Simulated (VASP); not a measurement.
Here is a VASP 6.6.1 calculation.

POSCAR

```
YTl
1.0
    3.7776031300      0.0000000000      0.0000000000
    0.0000000000      3.7776031300      0.0000000000
    0.0000000000      0.0000000000      3.7776031300
Y Tl
1 1
Direct
    0.5000000000      0.5000000000      0.5000000000
    0.0000000000      0.0000000000      0.0000000000
```

File INCAR.step1:

```
PREC = Accurate
ENCUT = 520
ISMEAR = -1
SIGMA = 0.08
LREAL = False
LASPH = True
NELM = 60
NBANDS = 19
GGA = PE
ALGO = Normal
EDIFF = 1E-4
LWAVE = True
LCHARG = False
```

File INCAR.step2:

```
PREC = Accurate
ENCUT = 520
EDIFF = 1E-8
ISMEAR = -1
SIGMA = 0.08
LREAL = False
LASPH = True
NELM = 60
ALGO = Normal
ISIF = 2
LWAVE = False
LCHARG = False
METAGGA = R2SCAN
LMIXTAU = True
LEFG = True
NBANDS = 19
ISTART = 1
```

KPOINTS

```
Automatic mesh
0
Gamma
  11 11 11
```

Potentials or basis: VASP PAW PBE potentials, release 64 (Y_sv, Tl_d).

Launch:

```sh
$ cat potpaw_PBE.64/Y_sv/POTCAR potpaw_PBE.64/Tl_d/POTCAR > POTCAR
$ cp INCAR.step1 INCAR
$ mpirun -np 1 vasp_std > vasp.out
$ cp INCAR.step2 INCAR
$ mpirun -np 1 vasp_std > vasp.out
```

Q: What does it give for the pressure?

A: 0.1 GPa.

Q: Predict the band gap on the k mesh.

A: None (metal or under the smearing width).

Electric field gradients, principal values (V/Å²):
```
atom    Vxx    Vyy    Vzz
 1 Y  0.000  0.000  0.000
2 Tl  0.000  0.000  0.000
```

Caveat: the PAW data sets were made with another functional, which shifts forces and pressure a little. Spin-orbit coupling is left out, which matters for the levels of Tl.

The VASP run behind this (2 atoms in its input) took 2.1 min of wall time on one MPI rank of AMD EPYC 9R45 (Zen 5). The host was shared with other jobs.
